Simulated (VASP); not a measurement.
# Y2H2C (P-3m1) in VASP: notebook, part 2 of 2

VASP 6.6.1.

**3. Single point, r2SCAN**

This run uses another cell than the first one, of 13.97 Å³/atom.

Contents of POSCAR:

```
Y2H2C
1.0
    3.6656563389      0.0000000000      0.0000000000
   -1.8328281694      3.1745515110      0.0000000000
    0.0000000000      0.0000000000      6.0037894300
Y H C
2 2 1
Direct
    0.3333333333      0.6666666667      0.2246221200
    0.6666666667      0.3333333333      0.7753778800
    0.3333333333      0.6666666667      0.6103414000
    0.6666666667      0.3333333333      0.3896586000
    0.0000000000      0.0000000000      0.0000000000
```

Contents of INCAR.step1:

```
SYSTEM = Y2H2C
ALGO     = Normal         ! electronic algorithm
EDIFF    = 1E-4           ! SCF threshold, eV
ENCUT    = 520            ! plane-wave cutoff, eV
GGA      = PE             ! functional
ISMEAR   = -1             ! smearing method
LASPH    = .True.         ! aspherical terms in the spheres
LCHARG   = .False.        ! write CHGCAR
LREAL    = .False.        ! projectors in reciprocal space
LWAVE    = .True.         ! write WAVECAR
NBANDS   = 22             ! bands
NELM     = 80             ! most SCF steps
PREC     = Accurate       ! precision mode
SIGMA    = 0.1            ! smearing width, eV
```

Contents of INCAR.step2:

```
SYSTEM = Y2H2C
ALGO     = Normal         ! electronic algorithm
EDIFF    = 1E-6           ! SCF threshold, eV
ENCUT    = 520            ! plane-wave cutoff, eV
ISIF     = 2              ! what is computed and relaxed
ISMEAR   = -1             ! smearing method
ISTART   = 1            
LASPH    = .True.         ! aspherical terms in the spheres
LCHARG   = .False.        ! write CHGCAR
LMIXTAU  = .True.       
LREAL    = .False.        ! projectors in reciprocal space
LWAVE    = .False.        ! write WAVECAR
METAGGA  = R2SCAN         ! meta-GGA
NBANDS   = 22             ! bands
NELM     = 80             ! most SCF steps
PREC     = Accurate       ! precision mode
SIGMA    = 0.1            ! smearing width, eV
```

Contents of KPOINTS:

```
k-points
0
Gamma
  11 11 6
  0 0 0
```

Potentials or basis: VASP PAW PBE potentials, release 64 (Y_sv, H, C).

Command:

```console
$ cat potpaw_PBE.64/Y_sv/POTCAR potpaw_PBE.64/H/POTCAR potpaw_PBE.64/C/POTCAR > POTCAR
$ cp INCAR.step1 INCAR
$ mpirun -np 1 vasp_std > vasp.out
$ cp INCAR.step2 INCAR
$ mpirun -np 1 vasp_std > vasp.out
```

OUTCAR:

```text
SYSTEM = Y2H2C
   EDIFF = 1E-6
   ENCUT = 520
   ISIF = 2
   ISMEAR = -1
   ISTART = 1
   LASPH = .True.
   LREAL = .False.
   METAGGA = R2SCAN
   NELM = 80
   PREC = Accurate

 ion  position               nearest neighbor table
   1  0.333  0.667  0.225-   3 2.32   4 2.34   4 2.34   4 2.34   5 2.51   5 2.51   5 2.51   2 3.43
                             2 3.43   2 3.43   2 3.93   2 3.93   2 3.93
   2  0.667  0.333  0.775-   4 2.32   3 2.34   3 2.34   3 2.34   5 2.51   5 2.51   5 2.51   1 3.43
                             1 3.43   1 3.43   1 3.93   1 3.93   1 3.93
   3  0.333  0.667  0.610-   1 2.32   2 2.34   2 2.34   2 2.34
   4  0.667  0.333  0.390-   2 2.32   1 2.34   1 2.34   1 2.34
   5  0.000  0.000  0.000-   1 2.51   2 2.51   1 2.51   2 2.51   2 2.51   1 2.51

  LATTYP: Found a hexagonal cell.
 ALAT       =     3.6656563389
 C/A-ratio  =     1.6378484165

  Lattice vectors:

 A1 = (   3.6656563389,   0.0000000000,   0.0000000000)
 A2 = (  -1.8328281694,   3.1745515110,   0.0000000000)
 A3 = (   0.0000000000,   0.0000000000,   6.0037894300)

Analysis of symmetry for initial positions (statically):
=====================================================================
 Subroutine PRICEL returns:
 Original cell was already a primitive cell.

 Routine SETGRP: Setting up the symmetry group for a
 hexagonal supercell.

 Subroutine GETGRP returns: Found 12 space group operations
 (whereof 12 operations were pure point group operations)
 out of a pool of 24 trial point group operations.

The static configuration has the point symmetry D_3d.

Analysis of symmetry for dynamics (positions and initial velocities):
=====================================================================
 Subroutine PRICEL returns:
 Original cell was already a primitive cell.

 Routine SETGRP: Setting up the symmetry group for a
 hexagonal supercell.

 Subroutine GETGRP returns: Found 12 space group operations
 (whereof 12 operations were pure point group operations)
 out of a pool of 24 trial point group operations.

The dynamic configuration has the point symmetry D_3d.

[... 126 lines left out ...]
  Fermi-wavevector in a.u.,A,eV,Ry     =   1.207001  2.280901 19.821669  1.456852
  Thomas-Fermi vector in A             =   2.342652
   LORBIT       =      0    0 simple, 1 ext, 2 COOP (PROOUT), +10 PAW based schemes
   METAGGA = R2SCAN    functional components
   LHFCALC =     F    Hartree Fock is set to
   AEXX    =    0.0000 exact exchange contribution
   IVDW    =     0    specifies the selected vdW correction
   LEPSILON=     F    determine dielectric tensor
   LRPA    =     F    only Hartree local field effects (RPA)
 non-spin polarized calculation
  energy-cutoff  :      520.00
  volume of cell :       69.86
 maximum number of plane-waves:      1906
 NGX is ok and might be reduce to    28
   NGX = 13   NGY = 13   NGZ = 23

 number of electron      28.0000000 magnetization

 Free energy of the ion-electron system (eV)
  ---------------------------------------------------
  ext. energy  EPLUGINS =         0.00000000
  ---------------------------------------------------
  free energy    TOTEN  =       -60.89595354 eV

  energy without entropy =      -60.88492517  energy(sigma->0) =      -60.89043935

 E-fermi :   3.1447     XC(G=0): -10.6457

 val. band max:        2.9568984379   @ k =   0.0000   0.0909   0.1667
 cond. band min:       3.1642243396   @ k =   0.0000   0.0000   0.1667
 fundamental gap:      0.2073259017
 Fermi energy:         3.1447240291

 k-point     1 :       0.0000    0.0000    0.0000
  band No.  band energies     occupation
      1     -39.8957      2.00000
      2     -39.8210      2.00000
      3     -19.6469      2.00000
      4     -19.0785      2.00000
      5     -19.0785      2.00000
      6     -19.0081      2.00000
[... 589 lines left out ...]
     21       9.0680      0.00000
     22      10.1837      0.00000

 [... further k-points ...]

------------------------ aborting loop because EDIFF is reached ----------------------------------------

  FORCE on cell =-STRESS in cart. coord.  units (eV):
  Direction    XX          YY          ZZ          XY          YZ          ZX
  --------------------------------------------------------------------------------------
  -------------------------------------------------------------------------------------
  Total       -0.0430954     -0.0430954     -0.0525150     -0.0000000      0.0000000     -0.0000000
  in kB       -0.9882848     -0.9882848     -1.2042993     -0.0000000      0.0000000     -0.0000000
  external PRESSURE =      -1.0602897 kB  Pullay stress =       0.0000000 kB

 VOLUME and BASIS-vectors are now :
 -----------------------------------------------------------------------------
  energy-cutoff  :      520.00
  volume of cell :       69.86
      direct lattice vectors                 reciprocal lattice vectors
     3.665656339  0.000000000  0.000000000     0.272802442  0.157502563  0.000000000
    -1.832828169  3.174551511  0.000000000     0.000000000  0.315005126  0.000000000
     0.000000000  0.000000000  6.003789430     0.000000000  0.000000000  0.166561471

 POSITION                                       TOTAL-FORCE (eV/Angst)
 -----------------------------------------------------------------------------------
     -0.00000      2.11637      1.34858         0.000000      0.000000      0.005034
      1.83283      1.05818      4.65521        -0.000000     -0.000000     -0.005034
     -0.00000      2.11637      3.66436         0.000000     -0.000000     -0.000399
      1.83283      1.05818      2.33943        -0.000000      0.000000      0.000399
      0.00000      0.00000      0.00000        -0.000000      0.000000      0.000000
 -----------------------------------------------------------------------------------
    total drift:                                0.000000     -0.000000      0.000000

  FREE ENERGIE OF THE ION-ELECTRON SYSTEM (eV)
  ---------------------------------------------------
  free  energy   TOTEN  =       -60.8959535387 eV

  energy  without entropy=      -60.8849251671  energy(sigma->0) =      -60.89043935
```

It took 14 min on 1 thread of Oxide Virtual Turin-like, shared host; peak memory 0.27 GiB.

What came out:

| Property | Result |
| --- | --- |
| Free energy | -60.8960 eV |
| Pressure | -0.1 GPa |
| Largest force | 0.005 eV/Å |
| Band gap on the k mesh | zero (bands 14 and 15 overlap by 0.50 eV) |

Forces on the atoms (eV/Å):
```
Y    0.000  0.000  0.005
Y    0.000  0.000 -0.005
H    0.000  0.000  0.000
H    0.000  0.000  0.000
C    0.000  0.000  0.000
```

Caveat: the PAW data sets were made with another functional, which shifts forces and pressure a little.

**4. Single point, r2SCAN**

This run uses another cell than the first one, of 14.25 Å³/atom.

Contents of POSCAR:

```
Y2H2C
1.0
    3.6899329160      0.0000000000      0.0000000000
   -1.8449664580      3.1955756435      0.0000000000
    0.0000000000      0.0000000000      6.0435507800
Y H C
2 2 1
Direct
    0.3333333333      0.6666666667      0.2236071326
    0.6666666667      0.3333333333      0.7763928674
    0.3333333333      0.6666666667      0.6105710076
    0.6666666667      0.3333333333      0.3894289924
    0.0000000000      0.0000000000      0.0000000000
```

Contents of INCAR.step1:

```
PREC = Accurate
ENCUT = 520
ISMEAR = -1
SIGMA = 0.1
LREAL = F
LASPH = T
NELM = 60
NBANDS = 22
GGA = PE
ALGO = Normal
EDIFF = 1E-4
LWAVE = T
LCHARG = F
```

Contents of INCAR.step2:

```
PREC = Accurate
ENCUT = 520
EDIFF = 1E-6
ISMEAR = -1
SIGMA = 0.1
LREAL = F
LASPH = T
NELM = 60
ALGO = Normal
ISIF = 2
LWAVE = F
LCHARG = T
METAGGA = R2SCAN
LMIXTAU = T
LELF = T
LVHAR = T
NBANDS = 22
ISTART = 1
```

Contents of KPOINTS:

```
regular mesh
0
Gamma
  11 11 6
```

Potentials or basis: VASP PAW PBE potentials, release 64 (Y_sv, H, C).

Command:

```console
$ cat potpaw_PBE.64/Y_sv/POTCAR potpaw_PBE.64/H/POTCAR potpaw_PBE.64/C/POTCAR > POTCAR
$ cp INCAR.step1 INCAR
$ mpirun -np 1 vasp_std > vasp.out
$ cp INCAR.step2 INCAR
$ mpirun -np 1 vasp_std > vasp.out
```

OUTCAR:

```text
PREC = Accurate
   ENCUT = 520
   EDIFF = 1E-6
   ISMEAR = -1
   LREAL = F
   LASPH = T
   NELM = 60
   ISIF = 2
   METAGGA = R2SCAN
   ISTART = 1

 ion  position               nearest neighbor table
   1  0.333  0.667  0.224-   3 2.34   4 2.35   4 2.35   4 2.35   5 2.52   5 2.52   5 2.52   2 3.44
                             2 3.44   2 3.44   2 3.96   2 3.96   2 3.96
   2  0.667  0.333  0.776-   4 2.34   3 2.35   3 2.35   3 2.35   5 2.52   5 2.52   5 2.52   1 3.44
                             1 3.44   1 3.44   1 3.96   1 3.96   1 3.96
   3  0.333  0.667  0.611-   1 2.34   2 2.35   2 2.35   2 2.35
   4  0.667  0.333  0.389-   2 2.34   1 2.35   1 2.35   1 2.35
   5  0.000  0.000  0.000-   1 2.52   2 2.52   1 2.52   2 2.52   2 2.52   1 2.52

  LATTYP: Found a hexagonal cell.
 ALAT       =     3.6899329160
 C/A-ratio  =     1.6378484156

  Lattice vectors:

 A1 = (   3.6899329160,   0.0000000000,   0.0000000000)
 A2 = (  -1.8449664580,   3.1955756435,   0.0000000000)
 A3 = (   0.0000000000,   0.0000000000,   6.0435507800)

Analysis of symmetry for initial positions (statically):
[... 181 lines left out ...]
 cond. band min:       3.0666945307   @ k =   0.0000   0.0000   0.1667
 fundamental gap:      0.2021245291
 Fermi energy:         3.0664008734

 k-point     1 :       0.0000    0.0000    0.0000
  band No.  band energies     occupation
      1     -40.0767      2.00000
      2     -40.0069      2.00000
      3     -19.7964      2.00000
      4     -19.2623      2.00000
      5     -19.2623      2.00000
      6     -19.1969      2.00000
[... 589 lines left out ...]
     21       8.8620      0.00000
     22       9.9339      0.00000

 [... further k-points ...]

------------------------ aborting loop because EDIFF is reached ----------------------------------------

  FORCE on cell =-STRESS in cart. coord.  units (eV):
  Direction    XX          YY          ZZ          XY          YZ          ZX
  --------------------------------------------------------------------------------------
  -------------------------------------------------------------------------------------
  Total       -0.9258779     -0.9258779     -0.8082370      0.0000000      0.0000000     -0.0000000
  in kB      -20.8163490    -20.8163490    -18.1714482      0.0000000      0.0000000     -0.0000000
  external PRESSURE =     -19.9347154 kB  Pullay stress =       0.0000000 kB

 VOLUME and BASIS-vectors are now :
 -----------------------------------------------------------------------------
  energy-cutoff  :      520.00
  volume of cell :       71.26
      direct lattice vectors                 reciprocal lattice vectors
     3.689932916  0.000000000  0.000000000     0.271007637  0.156466332  0.000000000
    -1.844966458  3.195575643  0.000000000     0.000000000  0.312932664  0.000000000
     0.000000000  0.000000000  6.043550780     0.000000000  0.000000000  0.165465640

 POSITION                                       TOTAL-FORCE (eV/Angst)
 -----------------------------------------------------------------------------------
     -0.00000      2.13038      1.35138         0.000000     -0.000000      0.012017
      1.84497      1.06519      4.69217        -0.000000      0.000000     -0.012017
     -0.00000      2.13038      3.69002        -0.000000     -0.000000     -0.000711
      1.84497      1.06519      2.35353        -0.000000      0.000000      0.000711
      0.00000      0.00000      0.00000        -0.000000      0.000000      0.000000
 -----------------------------------------------------------------------------------
    total drift:                                0.000000     -0.000000     -0.000000

  FREE ENERGIE OF THE ION-ELECTRON SYSTEM (eV)
  ---------------------------------------------------
  free  energy   TOTEN  =       -60.8873338860 eV

  energy  without entropy=      -60.8768185143  energy(sigma->0) =      -60.88207620
```

OSZICAR.step1:

```text
N       E                     dE             d eps       ncg     rms          rms(c)
DAV:   1     0.109567342232E+03    0.10957E+03   -0.14067E+04  3696   0.123E+03
DAV:   2    -0.271091313844E+02   -0.13668E+03   -0.13112E+03  4698   0.275E+02
DAV:   3    -0.370730617937E+02   -0.99639E+01   -0.99066E+01  6082   0.522E+01
DAV:   4    -0.375348664886E+02   -0.46180E+00   -0.46132E+00  5216   0.100E+01
DAV:   5    -0.375416983562E+02   -0.68319E-02   -0.68316E-02  5334   0.122E+00    0.415E+01
DAV:   6    -0.319206504080E+02    0.56210E+01   -0.32803E+01  4342   0.220E+01    0.336E+01
DAV:   7    -0.316578306609E+02    0.26282E+00   -0.33143E+00  4532   0.771E+00    0.231E+01
DAV:   8    -0.316705239032E+02   -0.12693E-01   -0.99144E-01  5450   0.493E+00    0.750E+00
DAV:   9    -0.316159012550E+02    0.54623E-01   -0.25284E-01  4594   0.220E+00    0.225E+00
DAV:  10    -0.316152233834E+02    0.67787E-03   -0.25456E-02  5386   0.869E-01    0.247E-01
DAV:  11    -0.316152328019E+02   -0.94184E-05   -0.18001E-03  4588   0.231E-01    0.166E-01
DAV:  12    -0.316152546150E+02   -0.21813E-04   -0.41565E-04  3828   0.132E-01
   1 F= -.31615255E+02 E0= -.31606344E+02  d E =-.178206E-01
```

Run time: 15 min. Hardware: 1 thread of Oxide Virtual Turin-like, shared host; peak memory 0.27 GiB.

Results:

```yaml
Free_energy: -60.8873 eV
Pressure: -2.0 GPa
Largest_force: 0.012 eV/Å
Band_gap_on_the_k_mesh: zero (bands 14 and 15 overlap by 0.46 eV)
```

Forces on the atoms (eV/Å):
```
Y    0.000  0.000  0.012
Y    0.000  0.000 -0.012
H    0.000  0.000 -0.001
H    0.000  0.000  0.001
C    0.000  0.000  0.000
```

Stress tensor (GPa, compression positive):
```
-2.08  0.00  0.00
 0.00 -2.08  0.00
 0.00  0.00 -1.82
```

Levels at points of the mesh, in eV from the Fermi level:
| k point | band 11 | band 12 | band 13 | band 14 | band 15 | band 16 | band 17 | band 18 |
| --- | --- | --- | --- | --- | --- | --- | --- | --- |
| (0.00, 0.00, 0.00) | -4.33 | -0.81 | -0.81 | 0.53 | 2.73 | 3.07 | 3.07 | 3.66 |
| (0.00, 0.00, 0.50) | -2.76 | -1.51 | -0.89 | -0.89 | 2.67 | 2.67 | 4.40 | 4.47 |

Caveat: the PAW data sets were made with another functional, which shifts forces and pressure a little.

**5. The runs side by side**

| cell | gap on the mesh (eV) | pressure (GPa) | largest force (eV/Å) |
| --- | --- | --- | --- |
| a = 3.641, b = 3.641, c = 5.963 Å, angles 90.0, 90.0, 120.0°, 5 atoms, atomic positions A | none | 2.0 | 0.01 |
| a = 3.666, b = 3.666, c = 6.004 Å, angles 90.0, 90.0, 120.0°, 5 atoms, atomic positions B | none | -0.1 | 0.01 |
| a = 3.690, b = 3.690, c = 6.044 Å, angles 90.0, 90.0, 120.0°, 5 atoms, atomic positions C | none | -2.0 | 0.01 |

Alike in all rows: task single point; level r2SCAN; potentials or basis VASP PAW PBE potentials, release 64 (Y_sv, H, C); no spin polarisation; k mesh 11 × 11 × 6; cutoff (eV) 520; smearing fermi-dirac 0.1 eV.

Caveats: the PAW data sets were made with another functional, which shifts forces and pressure a little.

Absolute energies hang on the potentials; compare differences alone.

The gap in the log of VASP goes by the Fermi energy; the results here count the filled bands.